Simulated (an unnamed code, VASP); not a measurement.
## Sr2NiWO6: VASP beside the unnamed code

Aim: how closely do two programs agree when they are given the same cell, functional and k mesh?

Program: the unnamed code. Level of theory: plane waves, with VASP 6.6.1 beside it; band structure at LDA, band structure at PBE and band structure at r2SCAN. Results are calculated unless marked as measured.

## 1. Set-up

Symmetry: I4/m, No. 87, tetragonal system. Conventional cell: a = 5.557 Å, b = 5.557 Å, c = 7.913 Å, α = 90.00°, β = 90.00°, γ = 90.00°. W has 6 O at 1.92 to 1.94 Å nearest. Nearest to Sr lie 12 O at 2.62 to 2.97 Å. Nearest to Ni lie 6 O at 2.02 to 2.04 Å. O has 1 W at 1.94 Å and 1 Ni at 2.02 Å and 4 Sr at 2.78 Å nearest. O has 1 W at 1.92 Å and 1 Ni at 2.04 Å and 4 Sr at 2.62 to 2.97 Å nearest. Farther neighbours and most contacts between anions are not listed.

## 2. VASP: band structure, LDA

The same path points are solved in both programs, so levels can be compared one by one.

Lines of VASP's logs that name or quote its potential files are left out.

The input, INCAR:

```
SYSTEM = Sr2NiWO6
PREC = Accurate
ENCUT = 460
EDIFF = 1E-06
NELM = 100
ISMEAR = 0
SIGMA = 0.03
LREAL = .FALSE.
ALGO = Normal
GGA = CA
NBANDS = 65
ISPIN = 2
MAGMOM = 0 0 0 1 0 0 0 0 0 0
LMAXMIX = 4
LORBIT = 11
LWAVE = .FALSE.
LCHARG = .FALSE.
KPAR = 8
```

The input, POSCAR:

```
Sr2NiWO6
1.0
   -2.7785500000      2.7785500000      3.9565500000
    2.7785500000     -2.7785500000      3.9565500000
    2.7785500000      2.7785500000     -3.9565500000
W Sr Ni O
1 2 1 6
Direct
    0.5000000000      0.5000000000      0.0000000000
    0.2500000000      0.7500000000      0.5000000000
    0.7500000000      0.2500000000      0.5000000000
    0.0000000000      0.0000000000      0.0000000000
    0.7450000000      0.7450000000      0.0000000000
    0.2550000000      0.2550000000      0.0000000000
    0.7110000000      0.2270000000      0.9380000000
    0.7730000000      0.7110000000      0.4840000000
    0.2890000000      0.7730000000      0.0620000000
    0.2270000000      0.2890000000      0.5160000000
```

The input, KPOINTS:

```
Automatic mesh
0
Gamma
6 6 6
0 0 0
```

The input, KPOINTS_OPT:

```
Line mode
8
Line-mode
Reciprocal
  0.00000000   0.00000000   0.00000000 GAMMA
  0.00000000   0.00000000   0.50000000 X

  0.00000000   0.00000000   0.50000000 X
 -0.24658867   0.24658867   0.50000000 Y

 -0.24658867   0.24658867   0.50000000 Y
 -0.37329434   0.37329434   0.37329434 S

 -0.37329434   0.37329434   0.37329434 S
  0.00000000   0.00000000   0.00000000 GAMMA

  0.00000000   0.00000000   0.00000000 GAMMA
  0.50000000   0.50000000  -0.50000000 Z

  0.50000000   0.50000000  -0.50000000 Z
  0.37329434   0.62670566  -0.37329434 S1

  0.37329434   0.62670566  -0.37329434 S1
  0.00000000   0.50000000   0.00000000 N

  0.00000000   0.50000000   0.00000000 N
  0.25000000   0.25000000   0.25000000 P

  0.25000000   0.25000000   0.25000000 P
  0.50000000   0.50000000  -0.24658867 Y1

  0.50000000   0.50000000  -0.24658867 Y1
  0.50000000   0.50000000  -0.50000000 Z

  0.00000000   0.00000000   0.50000000 X
  0.25000000   0.25000000   0.25000000 P
```

The projector-augmented-wave data sets are W, Sr_sv, Ni and O (LDA family, release 64).

On the command line:

```bash
$ mpirun -np 8 vasp_std
```

Numbers of over 12 decimals in the logs are rounded to 6 here.

The log of the run:

```text
[banner, memory and clock lines left out]
running    8 mpi-ranks, on    1 nodes
 distrk:  each k-point on    1 cores,    8 groups
 distr:  one band on    1 cores,    1 groups

 POSCAR found type information on POSCAR W SrNiO
 POSCAR found :  4 types and      10 ions
|                                                                             |
|           W    W    AA    RRRRR   N    N  II  N    N   GGGG   !!!           |
|           W    W   A  A   R    R  NN   N  II  NN   N  G    G  !!!           |
|           W    W  A    A  R    R  N N  N  II  N N  N  G       !!!           |
|           W WW W  AAAAAA  RRRRR   N  N N  II  N  N N  G  GGG   !            |
|           WW  WW  A    A  R   R   N   NN  II  N   NN  G    G                |
|           W    W  A    A  R    R  N    N  II  N    N   GGGG   !!!           |
|                                                                             |
|     For optimal performance we recommend to set                             |
|       NCORE = 2 up to number-of-cores-per-socket                            |
|     NCORE specifies how many cores store one orbital (NPAR=cpu/NCORE).      |
|     This setting can greatly improve the performance of VASP for DFT.       |
|     The default, NCORE=1 might be grossly inefficient on modern             |
|     multi-core architectures or massively parallel machines. Do your        |
|     Unfortunately you need to use the default for GW and RPA                |
|     calculations (for HF NCORE is supported but not extensively tested      |
|     yet).                                                                   |
|                                                                             |

 LDA part: xc-table for (Slater(with rela. corr.)+CA(PZ))
 , standard interpolation
 POSCAR, INCAR and KPOINTS ok, starting setup
 FFT: planning ... GRIDC
 FFT: planning ... GRID_SOFT
 FFT: planning ... GRID
 WAVECAR not read
 entering main loop
       N       E                     dE             d eps       ncg     rms          rms(c)
DAV:   1     0.547275779875E+03    0.54728E+03   -0.30493E+04  9360   0.103E+03
DAV:   2    -0.373393572451E+02   -0.58462E+03   -0.53584E+03 10240   0.304E+02
DAV:   3    -0.949080076583E+02   -0.57569E+02   -0.55009E+02 11185   0.987E+01
DAV:   4    -0.978756751371E+02   -0.29677E+01   -0.29388E+01 14080   0.174E+01
DAV:   5    -0.979304769623E+02   -0.54802E-01   -0.54771E-01 12055   0.230E+00    0.626E+01
DAV:   6    -0.857841018452E+02    0.12146E+02   -0.59405E+01 13182   0.491E+01    0.386E+01
DAV:   7    -0.857791906363E+02    0.49112E-02   -0.24019E+01 11873   0.859E+01    0.392E+01
DAV:   8    -0.840700829355E+02    0.17091E+01   -0.15355E+02 13271   0.340E+01    0.236E+01
DAV:   9    -0.831794001940E+02    0.89068E+00   -0.18779E+00 13280   0.127E+01    0.863E+00
DAV:  10    -0.827447108332E+02    0.43469E+00   -0.16404E-01 13928   0.431E+00    0.467E+00
DAV:  11    -0.824724614496E+02    0.27225E+00   -0.11423E-01 12991   0.539E+00    0.303E+00
DAV:  12    -0.823253454458E+02    0.14712E+00   -0.29695E-01 13758   0.610E+00    0.152E+00
DAV:  13    -0.823455635570E+02   -0.20218E-01   -0.76548E-02 11830   0.105E+00    0.240E+00
DAV:  14    -0.823353740858E+02    0.10189E-01   -0.25995E-02 13470   0.125E+00    0.191E+00
[...]
DAV:  22    -0.823200899672E+02   -0.18279E-04   -0.71096E-05 12102   0.323E-02    0.894E-02
DAV:  23    -0.823201345489E+02   -0.44582E-04   -0.44474E-04 10397   0.502E-02    0.565E-02
DAV:  24    -0.823201789570E+02   -0.44408E-04   -0.31219E-04 12348   0.372E-02    0.536E-02
DAV:  25    -0.823201640307E+02    0.14926E-04   -0.13472E-03 10358   0.914E-02    0.356E-02
DAV:  26    -0.823201815032E+02   -0.17473E-04   -0.44433E-04 12283   0.570E-02    0.283E-02
DAV:  27    -0.823201766965E+02    0.48067E-05   -0.21562E-05  8849   0.139E-02    0.152E-02
DAV:  28    -0.823201800124E+02   -0.33159E-05   -0.45624E-05  6568   0.155E-02    0.459E-03
DAV:  29    -0.823201801523E+02   -0.13985E-06   -0.73686E-06  5498   0.686E-03
   1 F= -.82320180E+02 E0= -.82319176E+02  d E =-.200904E-02  mag=    -0.0438
 Start KPOINTS_OPT (optional k-point list driver)
k-point batch [1-36\88]
       N       E                     dE             ncg
DAV:   1     0.845660360906E+04   -0.37113E+05     9360
DAV:   2    -0.114510751098E+05   -0.19908E+05    10130
DAV:   3    -0.135234905362E+05   -0.20724E+04    11970
DAV:   4    -0.136021772368E+05   -0.78687E+02    13126
DAV:   5    -0.136039363112E+05   -0.17591E+01    12544
DAV:   6    -0.136039627984E+05   -0.26487E-01    12748
DAV:   7    -0.136039633695E+05   -0.57109E-03    12712
DAV:   8    -0.136039633743E+05   -0.48382E-05     9482
DAV:   9    -0.136039633745E+05   -0.20892E-06     7560
[...]
k-point batch [73-88\88]
       N       E                     dE             ncg
DAV:   1     0.372889505024E+05   -0.25074E+05     4160
DAV:   2     0.284069136078E+05   -0.88820E+04     4480
DAV:   3     0.274872256727E+05   -0.91969E+03     5245
DAV:   4     0.274466762475E+05   -0.40549E+02     5951
DAV:   5     0.274458047927E+05   -0.87145E+00     5512
DAV:   6     0.274457901182E+05   -0.14675E-01     5768
DAV:   7     0.274457898914E+05   -0.22681E-03     5528
DAV:   8     0.274457898883E+05   -0.31095E-05     4440
DAV:   9     0.274457898882E+05   -0.89567E-07     3272
```

Parts of OUTCAR (step 2):

```text
ion  position               nearest neighbor table
   1  0.500  0.500  0.000-   7 1.92   9 1.92   8 1.92  10 1.92   5 1.94   6 1.94   2 3.41   3 3.41
                             2 3.41   3 3.41   2 3.41   3 3.41   2 3.41   3 3.41
   2  0.250  0.750  0.500-   7 2.62   8 2.62  10 2.62   9 2.62   6 2.78   5 2.78   6 2.78   5 2.78
                             9 2.97   7 2.97   8 2.97  10 2.97   1 3.41   1 3.41   4 3.41   4 3.41
   3  0.750  0.250  0.500-   9 2.62   8 2.62  10 2.62   7 2.62   6 2.78   5 2.78   6 2.78   5 2.78
                             7 2.97   9 2.97  10 2.97   8 2.97   4 3.41   4 3.41   1 3.41   4 3.41
   4  0.000  0.000  0.000-   5 2.02   6 2.02   7 2.04   9 2.04  10 2.04   8 2.04   3 3.41   2 3.41
                             3 3.41   2 3.41   3 3.41   2 3.41   3 3.41   2 3.41
   5  0.745  0.745  0.000-   1 1.94   4 2.02   2 2.78   3 2.78   2 2.78   3 2.78
   6  0.255  0.255  0.000-   1 1.94   4 2.02   3 2.78   2 2.78   2 2.78   3 2.78
   7  0.711  0.227  0.938-   1 1.92   4 2.04   2 2.62   3 2.62   3 2.97   2 2.97
   8  0.773  0.711  0.484-   1 1.92   4 2.04   2 2.62   3 2.62   2 2.97   3 2.97
   9  0.289  0.773  0.062-   1 1.92   4 2.04   3 2.62   2 2.62   2 2.97   3 2.97
  10  0.227  0.289  0.516-   1 1.92   4 2.04   3 2.62   2 2.62   3 2.97   2 2.97

  LATTYP: Found a body centered tetragonal cell.
 ALAT       =     5.5571000000
 C/A-ratio  =     1.4239621385

 Subroutine GETGRP returns: Found  8 space group operations
 (whereof  8 operations were pure point group operations)

The static configuration has the point symmetry C_4h.

 Found     36 irreducible k-points:

   k-points           NKPTS =     36   k-points in BZ     NKDIM =     36   number of bands    NBANDS=     65

   dimension x,y,z NGX =    40 NGY =   40 NGZ =   40
   dimension x,y,z NGXF=    80 NGYF=   80 NGZF=   80

   ENCUT  =  460.0 eV  33.81 Ry    5.81 a.u.   9.75  9.75  9.75*2*pi/ulx,y,z

   NELECT =      72.0000    total number of electrons

 k-points in reciprocal lattice and weights: Automatic mesh
   0.00000000  0.00000000  0.00000000       0.005
   0.16666667  0.00000000  0.00000000       0.037
   0.33333333  0.00000000 -0.00000000       0.037
   0.50000000  0.00000000  0.00000000       0.019
   0.16666667  0.16666667 -0.00000000       0.037
   0.33333333  0.16666667 -0.00000000       0.037
  -0.16666667 -0.33333333  0.00000000       0.037
   0.50000000  0.16666667  0.00000000       0.037
  -0.16666667  0.50000000  0.00000000       0.037
[...]
-0.33333333 -0.33333333  0.33333333       0.009
   0.50000000  0.50000000  0.50000000       0.005

 average (electrostatic) potential at core
       1 -43.4479       2 -35.1748       3 -35.1748       4 -86.5220       5 -71.6943
       6 -71.6943       7 -71.6990       8 -71.6990       9 -71.6990      10 -71.6990

 E-fermi :   4.7909

 spin component 1
 k-point     1 :       0.0000    0.0000    0.0000
  band No.  band energies     occupation
    ...
     33       3.1285      1.00000
     34       3.2051      1.00000
     35       3.2051      1.00000
     36       4.1355      1.00000
     37       4.3603      1.00000
     38       6.3639      0.00000
     39       6.3639      0.00000
     40       6.5324      0.00000
     41       8.2648      0.00000
     42       8.5415      0.00000
    ...

 k-point     2 :       0.1667    0.0000    0.0000
  band No.  band energies     occupation
    ...
     33       3.3381      1.00000
     34       3.3698      1.00000
     35       3.3829      1.00000
     36       4.4390      1.00000
     37       4.6368      1.00000
     38       6.3432      0.00000
     39       6.3710      0.00000
     40       6.5203      0.00000
     41       8.5920      0.00000
     42       8.9219      0.00000
    ...

 k-point     3 :       0.3333    0.0000   -0.0000
  band No.  band energies     occupation
    ...
     31       2.4204      1.00000
     32       2.5098      1.00000
     33       3.5730      1.00000
     34       3.6417      1.00000
     35       3.6759      1.00000
     36       4.9623      0.00000
     37       5.1244      0.00000
     38       6.2636      0.00000
     39       6.3391      0.00000
     40       6.4815      0.00000
    ...

 k-point     4 :       0.5000    0.0000    0.0000
  band No.  band energies     occupation
    ...
     31       2.2609      1.00000
     32       2.3912      1.00000
     33       3.6822      1.00000
     34       3.7469      1.00000
     35       3.7914      1.00000
     36       5.2139      0.00000
     37       5.3571      0.00000
     38       6.2014      0.00000
     39       6.2984      0.00000
     40       6.4586      0.00000
    ...

 k-point     5 :       0.1667    0.1667   -0.0000
  band No.  band energies     occupation
    ...
     32       2.5756      1.00000
     33       3.5099      1.00000
     34       3.5685      1.00000
     35       3.6208      1.00000
     36       4.4583      1.00000
     37       5.1010      0.00000
     38       6.3397      0.00000
     39       6.3747      0.00000
     40       6.5312      0.00000
     41       9.0562      0.00000
    ...

 k-point     6 :       0.3333    0.1667   -0.0000
  band No.  band energies     occupation
    ...
     32       2.3378      1.00000
     33       3.6992      1.00000
     34       3.7339      1.00000
     35       3.7949      1.00000
     36       4.7895      0.52796
     37       5.3259      0.00000
     38       6.2569      0.00000
     39       6.4420      0.00000
     40       6.5416      0.00000
     41       9.8287      0.00000
    ...

  Total       -6.1199089     -6.1199089     -7.2900039      0.0000000      0.0000000      0.0000000
  in kB      -80.2495221    -80.2495221    -95.5928172      0.0000005      0.0000000      0.0000000
  external PRESSURE =     -85.3639538 kB  Pullay stress =       0.0000000 kB

  energy-cutoff  :      460.00
  volume of cell :      122.18
      direct lattice vectors                 reciprocal lattice vectors
    -2.778550000  2.778550000  3.956550000     0.000000000  0.179949974  0.126372724
     2.778550000 -2.778550000  3.956550000     0.179949974  0.000000000  0.126372724
     2.778550000  2.778550000 -3.956550000     0.179949974  0.179949974  0.000000000

 POSITION                                       TOTAL-FORCE (eV/Angst)
 -----------------------------------------------------------------------------------
      0.00000      0.00000      3.95655         0.000000      0.000000      0.000000
      2.77855     -0.00000      1.97828         0.000000      0.000000      0.000000
     -0.00000      2.77855      1.97828         0.000000      0.000000      0.000000
      0.00000      0.00000      0.00000         0.000000      0.000000      0.000000
      0.00000      0.00000      5.89526         0.000000      0.000000     -0.022115
      0.00000      0.00000      2.01784         0.000000      0.000000      0.022115
      1.26146      3.95110     -0.00000        -0.321565      0.227945      0.000000
      1.17255      1.51709      3.95655         0.227945      0.321565     -0.000000
      1.51709     -1.17255      3.95655         0.321565     -0.227945      0.000000
      1.60600      1.26146      0.00000        -0.227945     -0.321565      0.000000
 -----------------------------------------------------------------------------------
    total drift:                                0.000000      0.000000     -0.000000

  FREE ENERGIE OF THE ION-ELECTRON SYSTEM (eV)
  ---------------------------------------------------
  free  energy   TOTEN  =       -82.3201801523 eV

  energy  without entropy=      -82.3181711107  energy(sigma->0) =      -82.31917563

 total charge
# of ion       s       p       d       tot
------------------------------------------
    1        0.723   1.107   4.199   6.028
    2        1.997   5.776   0.206   7.979
    3        1.997   5.776   0.206   7.979
    4        0.340   0.463   8.281   9.085
    5        1.559   3.442   0.000   5.001
    6        1.559   3.442   0.000   5.001
    7        1.561   3.449   0.000   5.010
    8        1.561   3.449   0.000   5.010
    9        1.561   3.449   0.000   5.010
   10        1.561   3.449   0.000   5.010
--------------------------------------------------
tot         14.418  33.802  12.892  61.112

 magnetization (x)
# of ion       s       p       d       tot
------------------------------------------
    1       -0.001  -0.001  -0.001  -0.002
    2       -0.000   0.000   0.000   0.000
    3       -0.000   0.000   0.000   0.000
    4       -0.000  -0.000  -0.037  -0.038
    5       -0.001  -0.007   0.000  -0.008
    6       -0.001  -0.007   0.000  -0.008
    7        0.000   0.003   0.000   0.003
    8        0.000   0.003   0.000   0.003
    9        0.000   0.003   0.000   0.003
   10        0.000   0.003   0.000   0.003
--------------------------------------------------
tot         -0.002  -0.004  -0.038  -0.044

[... 6 further parts left out ...]
```

Oxides and halides of Ni are often magnetic insulators, and a metal at this level, without U or exact exchange, may be an artefact. The data set W keeps the semicore shell frozen, which is cheaper and a little less accurate.

(Continued in part 2 of 3.)

[Lines on the potential files, build, host, timing and source positions are cut from VASP's logs without a mark.]

[Logs are printed without paths, hosts, clocks, repeated set-up lines and the standing remarks that a program may print on its own settings, such as how far it seeks lower states.]

[Hosts, paths, dates, database ids (printed as entryN), source tags and the programs' standing remarks are cut or masked in the printed files.]
